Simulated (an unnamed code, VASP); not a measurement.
# Si26O15 (amorphous SiO2 against Si(100), +1 O) in two plane-wave programs

Aim: how closely do two programs agree when they are given the same cell, functional and k mesh? Of the first pair: The structure shown is the start of the unnamed-code relaxation below; VASP solves that cell, so the two are compared at the walk's first step.

Calculated with the unnamed code; plane waves, with VASP 6.6.1 beside it; PBE.

### 1. The starting structure

The cell holds 123 atoms: 78 Si and 45 O. Its edges and angles: a = 10.900 Å, b = 10.900 Å, c = 18.802 Å, α = 90.0°, β = 90.0°, γ = 90.0°. It derives from Si (7 planes of diamond Si(100)). A slab of 7 planes of diamond Si(100) (starting lattice constant a = 5.45 A), 10.90 x 10.90 A in plane. 67 atoms (22 Si, 45 O) packed at random between the slab and its periodic image at 2.2 g/cm^3 (a layer of 8.5 A) and pushed apart as soft spheres. Langevin MD at fixed cell with the MACE-MP-0b2 small potential (Batatia et al., arXiv:2401.00096), steps of 1.5 fs: 0.63 ps at 3200 K with the crystal held, 3200 to 800 K in 1.8 ps with the crystal held, 800 to 300 K in 0.9 ps with its inner planes held; soft walls kept the melt out of the crystal while it was held. Then all atoms and the cell's height relaxed. The structure's axis is c.

### 2. The unnamed code: relaxation, PBE

The unnamed code runs on its default PAW (the set named soft_2) files.

The two programs are compared at the cell with which this relaxation starts, whose forces are those of its first step.

Contents of input.yaml:

```yaml
crystal:
  lattice:
    - [10.9, 0.0, 0.0]
    - [0.0, 10.9, 0.0]
    - [0.0, 0.0, 18.80193]
  atoms:
    - { symbol: Si, position: [0.99985, 0.00072, 0.27325] }
    - { symbol: Si, position: [0.13356, 0.13495, 0.0613] }
    - { symbol: Si, position: [0.00407, 0.26397, 0.12449] }
    - { symbol: Si, position: [0.13444, 0.38423, 0.19455] }
    - { symbol: Si, position: [0.24639, 0.0011, 0.13001] }
    - { symbol: Si, position: [0.37842, 0.12608, 0.19821] }
    - { symbol: Si, position: [0.24869, 0.25011, 0.26914] }
    - { symbol: Si, position: [0.42235, 0.4191, 0.05733] }
    - { symbol: Si, position: [0.12548, 0.12432, 0.346] }
    - { symbol: Si, position: [0.99405, 0.24854, 0.41721] }
    - { symbol: Si, position: [0.07433, 0.42021, 0.4827] }
    - { symbol: Si, position: [0.24974, 0.99312, 0.42103] }
    - { symbol: Si, position: [0.36689, 0.12717, 0.49336] }
    - { symbol: Si, position: [0.37165, 0.37216, 0.34248] }
    - { symbol: Si, position: [0.99963, 0.49828, 0.26614] }
    - { symbol: Si, position: [0.18981, 0.68412, 0.05281] }
    - { symbol: Si, position: [0.01029, 0.75943, 0.12095] }
    - { symbol: Si, position: [0.12536, 0.87788, 0.20219] }
    - { symbol: Si, position: [0.26472, 0.51538, 0.12549] }
    - { symbol: Si, position: [0.38319, 0.6278, 0.20426] }
    - { symbol: Si, position: [0.25291, 0.752, 0.27143] }
    - { symbol: Si, position: [0.33909, 0.84268, 0.06453] }
    - { symbol: Si, position: [0.12781, 0.62047, 0.33622] }
    - { symbol: Si, position: [0.99848, 0.73033, 0.40926] }
    - { symbol: Si, position: [0.15251, 0.80695, 0.48568] }
    - { symbol: Si, position: [0.24321, 0.49847, 0.41356] }
    - { symbol: Si, position: [0.38145, 0.60622, 0.48832] }
    - { symbol: Si, position: [0.37724, 0.87373, 0.34498] }
    - { symbol: Si, position: [0.50082, 0.99668, 0.26991] }
    - { symbol: Si, position: [0.64326, 0.13879, 0.05474] }
[... 87 atom lines left out ...]
    - { symbol: O, position: [0.26066, 0.19739, 0.02338] }
    - { symbol: O, position: [0.981, 0.40169, 0.87894] }
    - { symbol: O, position: [0.48711, 0.66892, 0.87343] }
    - { symbol: O, position: [0.49347, 0.41079, 0.88131] }
    - { symbol: O, position: [0.6387, 0.51517, 0.76106] }
    - { symbol: O, position: [0.95451, 0.18526, 0.80551] }
kpoints:
  mp_grid: { grid: [1, 1, 1] }
hamiltonian:
  xc: pbe
scf:
  occupations: { method: fermi_dirac, width: 0.025 }
output:
  forces: true
relax:
  f_tol: 0.04
  max_steps: 250
  cell: { fix: [a, b, alpha, beta, gamma] }
```

Started as:

```console
dft run input.yaml --threads 4 --pin off --max-ram 8192MiB --backend cpu --events-out ev --progress --plain --runs-dir out
```

Numbers of over 12 decimals in the logs are rounded to 6 here.

What it wrote:

```text
Engine: dft, aarch64-unknown-linux-gnu
Pseudopotentials: kind: paw
Pseudopotential: Si, paw, valence charge 4, recommended cutoff 420 eV (normal), Si.paw
Pseudopotential: O, paw, valence charge 6, recommended cutoff 420 eV (normal), O.paw
Functional definition: PBE
  parameter kappa = 0.804
  parameter beta = 0.066725
  exchange = pbe_x(kappa = kappa, mu = beta*pi^2/3)
  correlation = pbe_c(beta = beta)
Crystal: 123 atoms, lattice volume = 2233.857 Å³
Basis set: ecut = 420 eV, 43743 PW (Γ), exchange–correlation on 150×150×256 points (8 copies of the dense FFT grid, shifted against one another)
Bands: 414, of which v1, the nominal top of the filled ones, is band 291 counted from 1 (290 counted from 0)
Symmetry: 1 space group operations
Space group: P1 (ITA 1), of the structure as read, at distance tolerance 1.3e-4 Å
k-points: 1
Non-local potential: Si, projectors of the file, l = 0: 2, l = 1: 2, l = 2: 2
Non-local potential: O, projectors of the file, l = 0: 2, l = 1: 2, l = 2: 1
PAW form: soft (Blöchl's): semilocal exchange-correlation on the pseudo side does not see the compensation charge
PAW one-centre angular grid: Si, 110 points (default); XC on 64 Gauss nodes
PAW one-centre angular grid: O, 110 points (default); XC on 64 Gauss nodes
Initial density: superposition of atomic densities (neutral atoms: chi_scale 0, normalization atom), corrected by the library's trained network
Initial wavefunctions: pseudopotential atomic-orbital guess
Functional: x = pbe(κ = 0.804, μ = 0.219515), c = pbe(β = 0.066725)
SCF iter   1: F=—  HF=-75170.892298 eV  |F-HF|=—  |Δ(HF+E_count)|=         —  Δρ=8.70e-3  dr2=6.48e0  ethr=1.77e-3  ⟨swp⟩=6.0  Hψ=2004  notcnv=0  defer=77
preconditioner: auto → LDOS  [insulator: Δε(μ)=0.090 eV  Ē_g=9.356 eV  σ=0.025 eV  W_gap=0.71  n_scr=392 (ndim 8)  ℏωp=17.4 eV  f_vac=0.095  D(μ)=29.70/eV (n_scr^D=140)  ε∞_Penn≈4.5  β→1.0]
SCF iter   2: F=—  HF=-75170.919735 eV  |F-HF|=—  |Δ(HF+E_count)|=   2.74e-2  Δρ=6.86e-3  dr2=4.90e0  ethr=1.11e-3  ⟨swp⟩=2.0  Hψ=478  notcnv=0  defer=98
SCF iter   3: F=—  HF=-75170.704524 eV  |F-HF|=—  |Δ(HF+E_count)|=   2.15e-1  Δρ=1.70e-3  dr2=2.59e-1  ethr=8.43e-4  ⟨swp⟩=1.0  Hψ=302  notcnv=0  defer=109
SCF iter   4: F=—  HF=-75170.705321 eV  |F-HF|=—  |Δ(HF+E_count)|=   7.97e-4  Δρ=1.65e-3  dr2=1.06e-1  ethr=4.45e-5  ⟨swp⟩=2.0  Hψ=567  notcnv=0  defer=112
SCF iter   5: F=—  HF=-75170.696295 eV  |F-HF|=—  |Δ(HF+E_count)|=   9.03e-3  Δρ=1.46e-3  dr2=1.96e-1  ethr=1.81e-5  ⟨swp⟩=2.0  Hψ=511  notcnv=0  defer=112
SCF iter   6: F=—  HF=-75170.693639 eV  |F-HF|=—  |Δ(HF+E_count)|=   2.66e-3  Δρ=6.00e-4  dr2=2.88e-2  ethr=1.81e-5  ⟨swp⟩=1.0  Hψ=302  notcnv=0  defer=112
SCF iter   7: F=—  HF=-75170.693413 eV  |F-HF|=—  |Δ(HF+E_count)|=   2.26e-4  Δρ=8.90e-4  dr2=8.32e-2  ethr=4.95e-6  ⟨swp⟩=2.0  Hψ=418  notcnv=0  defer=112  recentre
SCF iter   8: F=—  HF=-75170.692632 eV  |F-HF|=—  |Δ(HF+E_count)|=   7.81e-4  Δρ=2.70e-4  dr2=5.48e-3  ethr=4.95e-6  ⟨swp⟩=1.0  Hψ=302  notcnv=0  defer=112
SCF iter   9: F=—  HF=-75170.692372 eV  |F-HF|=—  |Δ(HF+E_count)|=   2.60e-4  Δρ=2.00e-4  dr2=3.93e-3  ethr=9.41e-7  ⟨swp⟩=2.0  Hψ=493  notcnv=0  defer=112
SCF iter  10: F=—  HF=-75170.692358 eV  |F-HF|=—  |Δ(HF+E_count)|=   1.45e-5  Δρ=1.85e-4  dr2=3.19e-3  ethr=6.75e-7  ⟨swp⟩=1.0  Hψ=477  notcnv=0  defer=112
SCF iter  11: F=—  HF=-75170.692309 eV  |F-HF|=—  |Δ(HF+E_count)|=   4.95e-5  Δρ=8.79e-5  dr2=6.76e-4  ethr=5.48e-7  ⟨swp⟩=1.0  Hψ=302  notcnv=0  defer=112
SCF iter  12: F=—  HF=-75170.692290 eV  |F-HF|=—  |Δ(HF+E_count)|=   1.85e-5  Δρ=3.39e-5  dr2=5.55e-5  ethr=1.16e-7  ⟨swp⟩=1.0  Hψ=302  notcnv=0  defer=112
SCF iter  13: F=—  HF=-75170.690605 eV  |F-HF|=—  |Δ(HF+E_count)|=   1.68e-3  Δρ=2.45e-5  dr2=3.01e-5  ethr=9.53e-9  ⟨swp⟩=2.0  Hψ=546  notcnv=0  defer=112
SCF iter  14: F=—  HF=-75170.690604 eV  |F-HF|=—  |Δ(HF+E_count)|=   8.18e-7  Δρ=2.06e-5  dr2=1.90e-5  ethr=5.17e-9  ⟨swp⟩=2.0  Hψ=549  notcnv=0  defer=112
SCF iter  15: F=—  HF=-75170.690603 eV  |F-HF|=—  |Δ(HF+E_count)|=   1.26e-6  Δρ=1.55e-5  dr2=1.14e-5  ethr=3.27e-9  ⟨swp⟩=2.0  Hψ=551  notcnv=0  defer=112
SCF iter  16: F=—  HF=-75170.690602 eV  |F-HF|=—  |Δ(HF+E_count)|=   7.55e-7  Δρ=1.12e-5  dr2=6.11e-6  ethr=1.96e-9  ⟨swp⟩=2.0  Hψ=550  notcnv=0  defer=112
SCF iter  17: F=—  HF=-75170.690602 eV  |F-HF|=—  |Δ(HF+E_count)|=   2.91e-7  Δρ=7.36e-6  dr2=2.13e-6  ethr=1.05e-9  ⟨swp⟩=2.0  Hψ=493  notcnv=0  defer=112
SCF iter  18: F=—  HF=-75170.690602 eV  |F-HF|=—  |Δ(HF+E_count)|=   1.48e-7  Δρ=5.00e-6  dr2=8.28e-7  ethr=3.65e-10  ⟨swp⟩=2.0  Hψ=551  notcnv=0  defer=112
SCF iter  19: F=—  HF=-75170.690602 eV  |F-HF|=—  |Δ(HF+E_count)|=   4.10e-8  Δρ=3.76e-6  dr2=5.22e-7  ethr=1.42e-10  ⟨swp⟩=2.0  Hψ=497  notcnv=0  defer=112
SCF iter  20: F=—  HF=-75170.690602 eV  |F-HF|=—  |Δ(HF+E_count)|=   1.61e-8  Δρ=3.08e-6  dr2=3.43e-7  ethr=8.97e-11  ⟨swp⟩=2.0  Hψ=542  notcnv=0  defer=112
[...]
- { symbol: Si, position: [0.019801, 0.760791, 0.120740] }
    - { symbol: Si, position: [0.131853, 0.896405, 0.194426] }
    - { symbol: Si, position: [0.277523, 0.514942, 0.127266] }
    - { symbol: Si, position: [0.395978, 0.637490, 0.201300] }
    - { symbol: Si, position: [0.262143, 0.768107, 0.262143] }
    - { symbol: Si, position: [0.341896, 0.850162, 0.073875] }
    - { symbol: Si, position: [0.132257, 0.629733, 0.322794] }
    - { symbol: Si, position: [1.010271, 0.735707, 0.401192] }
    - { symbol: Si, position: [0.169979, 0.787397, 0.481130] }
    - { symbol: Si, position: [0.236198, 0.498520, 0.402166] }
    - { symbol: Si, position: [0.370782, 0.621383, 0.464847] }
    - { symbol: Si, position: [0.379518, 0.886275, 0.341593] }
    - { symbol: Si, position: [0.504117, 1.011124, 0.267459] }
    - { symbol: Si, position: [0.669720, 0.162907, 0.058468] }
    - { symbol: Si, position: [0.522128, 0.269421, 0.125408] }
    - { symbol: Si, position: [0.639631, 0.386352, 0.202559] }
    - { symbol: Si, position: [0.767675, 1.012807, 0.129297] }
    - { symbol: Si, position: [0.888120, 0.135154, 0.204028] }
    - { symbol: Si, position: [0.755107, 0.253958, 0.274588] }
    - { symbol: Si, position: [0.852482, 0.362530, 0.048661] }
    - { symbol: Si, position: [0.624341, 0.130603, 0.346702] }
    - { symbol: Si, position: [0.483017, 0.250858, 0.414969] }
    - { symbol: Si, position: [0.568145, 0.405703, 0.488627] }
    - { symbol: Si, position: [0.726402, 0.979955, 0.419503] }
[...]
- { symbol: Si, position: [0.747852, 0.427135, 0.761071] }
    - { symbol: Si, position: [0.741093, 0.693127, 0.949756] }
    - { symbol: Si, position: [0.774472, 0.905723, 0.840758] }
    - { symbol: Si, position: [0.877732, 0.266263, 0.861953] }
    - { symbol: Si, position: [0.149721, 0.060702, 0.683330] }
    - { symbol: Si, position: [0.946768, 0.484905, 0.943352] }
    - { symbol: Si, position: [0.00867374, 0.098251, 0.965102] }
    - { symbol: Si, position: [1.001388, 0.899793, 0.589265] }
    - { symbol: O, position: [0.093303, 0.073065, 0.893634] }
    - { symbol: O, position: [0.709700, 0.334513, 0.691886] }
    - { symbol: O, position: [0.274941, 0.740031, 0.887817] }
    - { symbol: O, position: [0.122920, 0.946929, 0.631122] }
    - { symbol: O, position: [0.295019, 0.085160, 0.698954] }
    - { symbol: O, position: [0.264662, 0.203746, 0.538122] }
    - { symbol: O, position: [0.675312, -0.000899282, 0.625999] }
    - { symbol: O, position: [0.379377, 0.523883, 0.783279] }
    - { symbol: O, position: [0.118661, 0.391313, 0.563782] }
    - { symbol: O, position: [0.300937, 0.504632, 0.920198] }
    - { symbol: O, position: [0.062575, 0.784165, 0.547816] }
    - { symbol: O, position: [0.502750, 0.206363, 0.676677] }
    - { symbol: O, position: [0.960392, 0.0084165, 0.532502] }
    - { symbol: O, position: [0.654516, 0.781382, 0.688948] }
    - { symbol: O, position: [0.282260, 0.319190, 0.663297] }
    - { symbol: O, position: [0.831842, 0.578950, 0.929259] }
    - { symbol: O, position: [0.472434, 0.897436, 0.916844] }
    - { symbol: O, position: [0.748855, 0.323414, 0.832547] }
    - { symbol: O, position: [0.732377, 0.770915, 0.872547] }
    - { symbol: O, position: [0.883558, 0.867631, 0.640577] }
    - { symbol: O, position: [0.920886, 0.931876, 0.851540] }
    - { symbol: O, position: [0.587464, 0.073633, 0.00137415] }
    - { symbol: O, position: [0.358872, 0.258964, 0.791538] }
    - { symbol: O, position: [0.887195, 0.180834, 0.936387] }
[...]
- { symbol: O, position: [0.486720, 0.134722, 0.881237] }
    - { symbol: O, position: [0.465168, 0.516837, 0.505576] }
    - { symbol: O, position: [0.200638, 0.299769, 0.00861343] }
    - { symbol: O, position: [0.967476, 0.384150, 0.879709] }
    - { symbol: O, position: [0.490997, 0.651589, 0.886727] }
    - { symbol: O, position: [0.501942, 0.392307, 0.878866] }
    - { symbol: O, position: [0.617493, 0.518583, 0.768308] }
    - { symbol: O, position: [0.933058, 0.172112, 0.802202] }
```

Run time: 12 min. Hardware: 4 threads of Arm Neoverse V2, shared host; peak memory 2.7 GiB.

### 3. VASP: single point, PBE, start cell, pair 1

The same cell, functional, mesh and smearing now go to VASP, with its own data sets.

Lines of VASP's logs that name or quote its potential files are left out.

Contents of INCAR:

```
SYSTEM = Si26O15
PREC = Accurate
ENCUT = 520
EDIFF = 1E-06
NELM = 120
ISMEAR = -1
SIGMA = 0.025
LREAL = Auto
ALGO = Normal
GGA = PE
NBANDS = 384
LORBIT = 11
LWAVE = .FALSE.
LCHARG = .FALSE.
ISIF = 2
LASPH = .TRUE.
GGA_COMPAT = .FALSE.
NCORE = 4
```

Contents of POSCAR:

```
Si26O15
1.0
   10.9000000000      0.0000000000      0.0000000000
    0.0000000000     10.9000000000      0.0000000000
    0.0000000000      0.0000000000     18.8019300000
Si O
78 45
Direct
    0.9998532110      0.0007155963      0.2732485442
    0.1335596330      0.1349541284      0.0613022174
    0.0040733945      0.2639724771      0.1244925388
    0.1344403670      0.3842293578      0.1945491766
    0.2463944954      0.0011009174      0.1300079300
    0.3784220183      0.1260825688      0.1982083754
    0.2486880734      0.2501100917      0.2691425827
    0.4223486239      0.4191009174      0.0573292210
    0.1254770642      0.1243211009      0.3460017137
    0.9940458716      0.2485412844      0.4172124883
    0.0743302752      0.4202110092      0.4827004462
    0.2497431193      0.9931192661      0.4210312452
    0.3668899083      0.1271743119      0.4933589265
    0.3716513761      0.3721559633      0.3424807985
    0.9996330275      0.4982844037      0.2661375720
    0.1898073394      0.6841192661      0.0528084085
    0.0102935780      0.7594311927      0.1209503492
    0.1253577982      0.8778807339      0.2021920090
    0.2647155963      0.5153761468      0.1254924361
    0.3831926606      0.6277981651      0.2042609456
    0.2529082569      0.7520000000      0.2714295820
    0.3390917431      0.8426788991      0.0645306094
    0.1278073394      0.6204678899      0.3362208029
    0.9984770642      0.7303302752      0.4092611769
    0.1525137615      0.8069541284      0.4856788638
    0.2432110092      0.4984678899      0.4135586081
    0.3814495413      0.6062201835      0.4883222095
    0.3772385321      0.8737339450      0.3449805419
    0.5008165138      0.9966788991      0.2699084615
    0.6432568807      0.1387889908      0.0547390614
[... 87 atom lines left out ...]
    0.2606605505      0.1973944954      0.0233805785
    0.9810000000      0.4016880734      0.8789416831
    0.4871100917      0.6689174312      0.8734316105
    0.4934678899      0.4107889908      0.8813084614
    0.6386972477      0.5151743119      0.7610601678
    0.9545137615      0.1852568807      0.8055077325
```

Contents of KPOINTS:

```
Automatic mesh
0
Gamma
1 1 1
0 0 0
```

Potentials, in the order of the species: Si and O (PBE family, release 64).

Started as:

```console
mpirun -np 16 vasp_gam
```

What it wrote:

```text
[banner, memory and clock lines left out]
running   16 mpi-ranks, on    1 nodes
[...]
LDA part: xc-table for (Slater+PW92), standard interpolation
 POSCAR, INCAR and KPOINTS ok, starting setup
[...]
entering main loop
       N       E                     dE             d eps       ncg     rms          rms(c)
DAV:   1     0.446698638866E+04    0.44670E+04   -0.29499E+05   776   0.140E+03
DAV:   2    -0.343360105738E+03   -0.48103E+04   -0.45687E+04   936   0.300E+02
DAV:   3    -0.862995659750E+03   -0.51964E+03   -0.51306E+03   928   0.102E+02
DAV:   4    -0.877629872340E+03   -0.14634E+02   -0.14565E+02   904   0.186E+01
[...]
DAV:  29    -0.801123755791E+03    0.48413E-06   -0.30628E-05   568   0.311E-03    0.146E-02
DAV:  30    -0.801123754718E+03    0.10730E-05   -0.86882E-06   512   0.215E-03    0.201E-03
DAV:  31    -0.801123754668E+03    0.49251E-07   -0.90242E-07   464   0.160E-03
   1 F= -.80112375E+03 E0= -.80106148E+03  d E =-.124540E+00
```

[end of part 1 of 2]

[Lines on the potential files, build, host, timing and source positions are cut from VASP's logs without a mark.]

[Logs are printed without paths, hosts, clocks, repeated set-up lines and the standing remarks that a program may print on its own settings, such as how far it seeks lower states.]

[Hosts, paths, dates, database ids (printed as entryN), source tags and the programs' standing remarks are cut or masked in the printed files.]

[VASP runs that did not converge can be left out without a line of their own.]
